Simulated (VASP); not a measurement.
# Ca3Pd2 (Ca3Pd2 (R-3)) (R-3) in VASP: single point with r2SCAN

Aim: the single point of Ca3Pd2 (Ca3Pd2 (R-3)) with r2SCAN.

All numbers are computed with VASP 6.6.1; they aren't measurements. Logs are shortened: lines on timing, memory, paths and dates and some standing lists are left out, and cuts for length are marked.

**1. The cell of the first run**

It takes space group R-3 (No. 148, trigonal). The conventional cell has a = 8.921 Å, b = 8.921 Å, c = 16.884 Å, α = 90.00°, β = 90.00°, γ = 120.00°. Within 4.1 Å of Ca (site symmetry -3) lie 6 Pd at 3.08 Å and 8 Ca at 3.44 to 3.53 Å. Within 3.8 Å of Ca (site symmetry 3) lie 6 Pd at 2.92 to 3.10 Å and 4 Ca at 3.44 to 3.57 Å. Within 3.9 Å of Ca (site symmetry 1) lie 5 Pd at 2.98 to 3.37 Å and 5 Ca at 3.53 to 3.89 Å. Within 3.8 Å of Pd (site symmetry 1) lie 1 Pd at 2.85 Å and 8 Ca at 2.92 to 3.37 Å.

**2. Single point, r2SCAN**

File POSCAR:

```
Ca3Pd2
1.0
    4.4605435652      2.5752960447      5.6281435183
   -4.4605435652      2.5752960447      5.6281435183
    0.0000000000     -5.1505920395      5.6281435412
Ca Pd
9 6
Direct
    1.0000000000      0.0000000000      0.0000000000
    0.2035756979      0.2035756979      0.2035756979
    0.7964243021      0.7964243021      0.7964243021
    0.6681922493      0.3946808007      0.1569483843
    0.1569483843      0.6681922493      0.3946808007
    0.3946808007      0.1569483843      0.6681922493
    0.3318077507      0.6053191993      0.8430516157
    0.8430516157      0.3318077507      0.6053191993
    0.6053191993      0.8430516157      0.3318077507
    0.8462247364      0.0434554316      0.4131276523
    0.4131276523      0.8462247364      0.0434554316
    0.0434554316      0.4131276523      0.8462247364
    0.1537752636      0.9565445684      0.5868723477
    0.5868723477      0.1537752636      0.9565445684
    0.9565445684      0.5868723477      0.1537752636
```

File INCAR.step1:

```
PREC     = Accurate       # precision mode
ENCUT    = 520            # plane-wave cutoff, eV
ISMEAR   = -1             # smearing method
SIGMA    = 0.05           # smearing width, eV
LREAL    = Auto         
LASPH    = T              # aspherical terms in the spheres
NELM     = 100            # most SCF steps
NBANDS   = 88             # bands
GGA      = PE             # functional
ALGO     = Normal         # electronic algorithm
EDIFF    = 1E-4           # SCF threshold, eV
LWAVE    = T              # write WAVECAR
LCHARG   = F              # write CHGCAR
KPAR     = 4
```

File INCAR.step2:

```
PREC     = Accurate       # precision mode
ENCUT    = 520            # plane-wave cutoff, eV
EDIFF    = 1E-7           # SCF threshold, eV
ISMEAR   = -1             # smearing method
SIGMA    = 0.05           # smearing width, eV
LREAL    = Auto         
LASPH    = T              # aspherical terms in the spheres
NELM     = 100            # most SCF steps
ALGO     = Normal         # electronic algorithm
ISIF     = 2              # what is computed and relaxed
LWAVE    = F              # write WAVECAR
LCHARG   = F              # write CHGCAR
METAGGA  = R2SCAN         # meta-GGA
LMIXTAU  = T            
NBANDS   = 88             # bands
ISTART   = 1            
KPAR     = 4
```

File KPOINTS:

```
regular mesh
0
Gamma
  6 6 6
```

Potentials or basis: VASP PAW PBE potentials, release 64 (Ca_sv, Pd).

On the command line:

```console
> cat potpaw_PBE.64/Ca_sv/POTCAR potpaw_PBE.64/Pd/POTCAR > POTCAR
> cp INCAR.step1 INCAR
> mpirun -np 4 vasp_std > vasp.out
> cp INCAR.step2 INCAR
> mpirun -np 4 vasp_std > vasp.out
```

OUTCAR:

```text
PREC = Accurate
   ENCUT = 520
   EDIFF = 1E-7
   ISMEAR = -1
   LREAL = Auto
   LASPH = T
   NELM = 100
   ISIF = 2
   METAGGA = R2SCAN
   ISTART = 1

 ion  position               nearest neighbor table
   1  0.000  0.000  0.000-  12 3.08  15 3.08  13 3.08  10 3.08  14 3.08  11 3.08
   2  0.204  0.204  0.204-  13 2.92  14 2.92  15 2.92  10 3.10  12 3.10  11 3.10
   3  0.796  0.796  0.796-  10 2.92  11 2.92  12 2.92  13 3.10  15 3.10  14 3.10
   4  0.668  0.395  0.157-  10 2.98  15 3.00  14 3.03  12 3.10
   5  0.157  0.668  0.395-  11 2.98  13 3.00  15 3.03  10 3.10
   6  0.395  0.157  0.668-  12 2.98  14 3.00  13 3.03  11 3.10
   7  0.332  0.605  0.843-  13 2.98  12 3.00  11 3.03  15 3.10
   8  0.843  0.332  0.605-  14 2.98  10 3.00  12 3.03  13 3.10
   9  0.605  0.843  0.332-  15 2.98  11 3.00  10 3.03  14 3.10
  10  0.846  0.043  0.413-  13 2.85   3 2.92   4 2.98   8 3.00   9 3.03   1 3.08   5 3.10   2 3.10

  11  0.413  0.846  0.043-  14 2.85   3 2.92   5 2.98   9 3.00   7 3.03   1 3.08   6 3.10   2 3.10

  12  0.043  0.413  0.846-  15 2.85   3 2.92   6 2.98   7 3.00   8 3.03   1 3.08   4 3.10   2 3.10

  13  0.154  0.957  0.587-  10 2.85   2 2.92   7 2.98   5 3.00   6 3.03   1 3.08   8 3.10   3 3.10

  14  0.587  0.154  0.957-  11 2.85   2 2.92   8 2.98   6 3.00   4 3.03   1 3.08   9 3.10   3 3.10

  15  0.957  0.587  0.154-  12 2.85   2 2.92   9 2.98   4 3.00   5 3.03   1 3.08   7 3.10   3 3.10

  LATTYP: Found a trigonal (rhomboedric) cell.
 ALAT       =     7.6291938026
 COS(alpha) =     0.3163272472

  Lattice vectors:

 A1 = (   4.4605435652,   2.5752960447,   5.6281435183)
 A2 = (  -4.4605435652,   2.5752960447,   5.6281435183)
 A3 = (   0.0000000000,  -5.1505920395,   5.6281435412)

Analysis of symmetry for initial positions (statically):
=====================================================================
 Subroutine PRICEL returns:
 Original cell was already a primitive cell.

 Routine SETGRP: Setting up the symmetry group for a
 trigonal (rhombohedral) supercell.

 Subroutine GETGRP returns: Found  6 space group operations
 (whereof  6 operations were pure point group operations)
 out of a pool of 12 trial point group operations.

The static configuration has the point symmetry S_6 .

Analysis of symmetry for dynamics (positions and initial velocities):
=====================================================================
 Subroutine PRICEL returns:
 Original cell was already a primitive cell.

 Routine SETGRP: Setting up the symmetry group for a
 trigonal (rhombohedral) supercell.

 Subroutine GETGRP returns: Found  6 space group operations
 (whereof  6 operations were pure point group operations)
 out of a pool of 12 trial point group operations.

The dynamic configuration has the point symmetry S_6 .

 Subroutine INISYM returns: Found  6 space group operations
 (whereof  6 operations are pure point group operations),
 and found     1 'primitive' translations

----------------------------------------------------------------------------------------

                                     Primitive cell

  volume of cell :     387.9103

  direct lattice vectors                    reciprocal lattice vectors
     4.460543565  2.575296045  5.628143518     0.112093962  0.064717479  0.059226161
    -4.460543565  2.575296045  5.628143518    -0.112093962  0.064717479  0.059226161
     0.000000000 -5.150592040  5.628143541     0.000000000 -0.129434958  0.059226161

  length of vectors
     7.629193803  7.629193803  7.629193803     0.142341654  0.142341654  0.142341654

  position of ions in fractional coordinates (direct lattice)
     0.000000000  0.000000000  0.000000000
     0.203575698  0.203575698  0.203575698
     0.796424302  0.796424302  0.796424302
     0.668192249  0.394680801  0.156948384
     0.156948384  0.668192249  0.394680801
     0.394680801  0.156948384  0.668192249
     0.331807751  0.605319199  0.843051616
     0.843051616  0.331807751  0.605319199
     0.605319199  0.843051616  0.331807751
     0.846224736  0.043455432  0.413127652
     0.413127652  0.846224736  0.043455432
     0.043455432  0.413127652  0.846224736
     0.153775264  0.956544568  0.586872348
     0.586872348  0.153775264  0.956544568
     0.956544568  0.586872348  0.153775264

  ion indices of the primitive-cell ions
   primitive index   ion index
                 1           1
                 2           2
                 3           3
                 4           4
                 5           5
                 6           6
                 7           7
                 8           8
                 9           9
                10          10
                11          11
                12          12
                13          13
                14          14
                15          15

----------------------------------------------------------------------------------------

 KPOINTS: regular mesh

Automatic generation of k-mesh.
 Grid dimensions read from file:
 generate k-points for:    6    6    6

 Generating k-lattice:

  Cartesian coordinates                     Fractional coordinates (reciprocal lattice)
     0.018682327  0.010786247  0.009871027     0.166666667  0.000000000 -0.000000000
    -0.018682327  0.010786247  0.009871027     0.000000000  0.166666667 -0.000000000
     0.000000000 -0.021572493  0.009871027     0.000000000  0.000000000  0.166666667

  Length of vectors
     0.023723609  0.023723609  0.023723609

  Shift w.r.t. Gamma in fractional coordinates (k-lattice)
     0.000000000  0.000000000  0.000000000

 Subroutine IBZKPT returns following result:
 ===========================================

 Found     40 irreducible k-points:

 Following reciprocal coordinates:
            Coordinates               Weight
  0.000000  0.000000  0.000000      1.000000
  0.166667 -0.000000 -0.000000      6.000000
  0.333333 -0.000000  0.000000      6.000000
  0.500000 -0.000000  0.000000      3.000000
  0.166667  0.166667 -0.000000      6.000000
  0.333333  0.166667 -0.000000      6.000000
[... 16 lines left out ...]
  0.333333  0.333333  0.166667      6.000000
  0.500000  0.333333  0.166667      6.000000
 [... further k-points ...]
   k-points           NKPTS =     40   k-points in BZ     NKDIM =     40   number of bands    NBANDS=     88
   number of dos      NEDOS =    301   number of ions     NIONS =     15
   total plane-waves  NPLWV = 216000
   dimension x,y,z NGX =    60 NGY =   60 NGZ =   60
   dimension x,y,z NGXF=   120 NGYF=  120 NGZF=  120
   ions per type =               9   6
   NGX,Y,Z   is equivalent  to a cutoff of  13.07, 13.07, 13.07 a.u.
   NGXF,Y,Z  is equivalent  to a cutoff of  26.15, 26.15, 26.15 a.u.
 SYSTEM =  unknown system
   PREC   = accura    normal or accurate (medium, high low for compatibility)
   ISTART =      1    job   : 0-new  1-cont  2-samecut
   ICHARG =      0    charge: 1-file 2-atom 10-const
   ISPIN  =      1    spin polarized calculation?
   LNONCOLLINEAR =      F non collinear calculations
   LSORBIT =      F    spin-orbit coupling
   LASPH  =      T    aspherical Exc in radial PAW
   ENCUT  =  520.0 eV  38.22 Ry    6.18 a.u.  14.19 14.19 14.19*2*pi/ulx,y,z
   NELM   =    100;   NELMIN=  2; NELMDL=  0     # of ELM steps
   EDIFF  = 0.1E-06   stopping-criterion for ELM
   LREAL  =      T    real-space projection
   EDIFFG = 0.1E-05   stopping-criterion for IOM
   NSW    =      0    number of steps for IOM
   IBRION =     -1    ionic relax: 0-MD 1-quasi-New 2-CG
   NFREE  =      0    steps in history (QN), initial steepest desc. (CG)
   ISIF   =      2    stress and relaxation
   ISYM   =      2    0-nonsym 1-usesym 2-fastsym
   POTIM  = 0.5000    time-step for ionic-motion
   TEBEG  =    0.0;   TEEND  =   0.0 temperature during run
   PSTRESS=    0.0 pullay stress
   NELECT =     150.0000    total number of electrons
   NUPDOWN=      -1.0000    fix difference up-down
   EMIN   =  10.00;   EMAX   =-10.00  energy-range for DOS
   EFERMI =   0.00;   METHOD = LEGACY
   ISMEAR =    -1;   SIGMA  =   0.05  broadening in eV -4-tet -1-fermi 0-gaus
   EFERMI_NEDOS =   21; number of points for ismear=-14 and -15
   IALGO  =     38    algorithm
   IMIX   =      4    mixing-type and parameters
     AMIX     =   0.40;   BMIX     =  1.00
     AMIX_MAG =   1.60;   BMIX_MAG =  1.00
  volume/ion in A,a.u.               =      25.86       174.52
  Fermi-wavevector in a.u.,A,eV,Ry     =   1.192692  2.253860 19.354465  1.422513
  Thomas-Fermi vector in A             =   2.328724
   LORBIT       =      0    0 simple, 1 ext, 2 COOP (PROOUT), +10 PAW based schemes
   METAGGA = R2SCAN    functional components
   LHFCALC =     F    Hartree Fock is set to
   AEXX    =    0.0000 exact exchange contribution
   IVDW    =     0    specifies the selected vdW correction
   LEPSILON=     F    determine dielectric tensor
   LRPA    =     F    only Hartree local field effects (RPA)
 non-spin polarized calculation
  energy-cutoff  :      520.00
  volume of cell :      387.91
 maximum number of plane-waves:     10470
 NGX is ok and might be reduce to    60
   NGX = 29   NGY = 29   NGZ = 29

 number of electron     149.9999994 magnetization

 Free energy of the ion-electron system (eV)
  ---------------------------------------------------
  ext. energy  EPLUGINS =         0.00000000
  ---------------------------------------------------
  free energy    TOTEN  =      -210.32721532 eV

  energy without entropy =     -210.27981009  energy(sigma->0) =     -210.30351270

 E-fermi :   4.3765     XC(G=0): -10.1301

 val. band max:        4.3759975685   @ k =   0.3333  -0.1667   0.5000
 cond. band min:       4.3784522992   @ k =   0.5000   0.3333   0.3333
 fundamental gap:      0.0024547306
 Fermi energy:         4.3764959130

 k-point     1 :       0.0000    0.0000    0.0000
  band No.  band energies     occupation
      1     -38.5683      2.00000
      2     -38.5580      2.00000
      3     -38.5580      2.00000
      4     -38.5570      2.00000
      5     -38.5570      2.00000
      6     -38.5549      2.00000
[... 79 lines left out ...]
     86       6.2141      0.00000
     87       6.7271      0.00000

 k-point     2 :       0.1667   -0.0000   -0.0000
  band No.  band energies     occupation
      1     -38.5677      2.00000
      2     -38.5590      2.00000
      3     -38.5581      2.00000
      4     -38.5570      2.00000
      5     -38.5564      2.00000
      6     -38.5549      2.00000
[... 1977 lines left out ...]
      4     -38.5572      2.00000
      5     -38.5557      2.00000
      6     -38.5546      2.00000
[... 79 lines left out ...]
     86       6.3153      0.00000
     87       6.3663      0.00000

 [... further k-points ...]

 [bands above 87 left out]

------------------------ aborting loop because EDIFF is reached ----------------------------------------

  FORCE on cell =-STRESS in cart. coord.  units (eV):
  Direction    XX          YY          ZZ          XY          YZ          ZX
  --------------------------------------------------------------------------------------
  -------------------------------------------------------------------------------------
  Total        0.5476663      0.5476663      0.5890804     -0.0000041      0.0000000     -0.0000000
  in kB        2.2620136      2.2620136      2.4330653     -0.0000171      0.0000000     -0.0000000
  external PRESSURE =       2.3190309 kB  Pullay stress =       0.0000000 kB

 VOLUME and BASIS-vectors are now :
 -----------------------------------------------------------------------------
  energy-cutoff  :      520.00
  volume of cell :      387.91
      direct lattice vectors                 reciprocal lattice vectors
     4.460543565  2.575296045  5.628143518     0.112093962  0.064717479  0.059226161
    -4.460543565  2.575296045  5.628143518    -0.112093962  0.064717479  0.059226161
     0.000000000 -5.150592040  5.628143541     0.000000000 -0.129434958  0.059226161

 POSITION                                       TOTAL-FORCE (eV/Angst)
 -----------------------------------------------------------------------------------
      0.00000      0.00000      0.00000        -0.000000      0.000000      0.000000
      0.00000      0.00000      3.43726        -0.000000      0.000000      0.005725
      0.00000      0.00000     13.44717        -0.000000     -0.000000     -0.005725
      1.22001      1.92884      6.86533        -0.016529     -0.006926     -0.003024
     -2.28043      0.09214      6.86533         0.014262     -0.010851     -0.003024
      1.06042     -2.02098      6.86533         0.002267      0.017777     -0.003024
     -1.22001     -1.92884     10.01910         0.016529      0.006926      0.003024
      2.28043     -0.09214     10.01910        -0.014262      0.010851      0.003024
     -1.06042      2.02098     10.01910        -0.002267     -0.017777      0.003024
      3.58079      0.16334      7.33239        -0.009446      0.000347     -0.002806
     -1.93185      3.01938      7.33239         0.004423     -0.008354     -0.002806
     -1.64894     -3.18272      7.33239         0.005023      0.008007     -0.002806
     -3.58079     -0.16334      9.55204         0.009446     -0.000347      0.002806
      1.93185     -3.01938      9.55204        -0.004423      0.008354      0.002806
      1.64894      3.18272      9.55204        -0.005023     -0.008007      0.002806
 -----------------------------------------------------------------------------------
    total drift:                               -0.000000      0.000000      0.000000

  FREE ENERGIE OF THE ION-ELECTRON SYSTEM (eV)
  ---------------------------------------------------
  free  energy   TOTEN  =      -210.3272153205 eV

  energy  without entropy=     -210.2798100880  energy(sigma->0) =     -210.30351270
```

It took 21 min on 4 MPI ranks of Intel Xeon 6975P-C (Granite Rapids), shared host; peak memory 1.1 GiB.

What came out:

* Free energy: -210.3272 eV
* Pressure: 0.2 GPa
* Largest force: 0.018 eV/Å
* Band gap on the k mesh: zero (band 75 reaches 4.80 eV, above the bottom of band 76 at 4.08 eV)

Forces in eV/Å, atoms in the order of the input:
```
Ca   0.000  0.000  0.000
Ca   0.000  0.000  0.006
Ca   0.000  0.000 -0.006
Ca  -0.017 -0.007 -0.003
Ca   0.014 -0.011 -0.003
Ca   0.002  0.018 -0.003
Ca   0.017  0.007  0.003
Ca  -0.014  0.011  0.003
Ca  -0.002 -0.018  0.003
Pd  -0.009  0.000 -0.003
Pd   0.004 -0.008 -0.003
Pd   0.005  0.008 -0.003
Pd   0.009  0.000  0.003
Pd  -0.004  0.008  0.003
Pd  -0.005 -0.008  0.003
```

Caveat: the PAW data sets were made with another functional, which shifts forces and pressure a little.
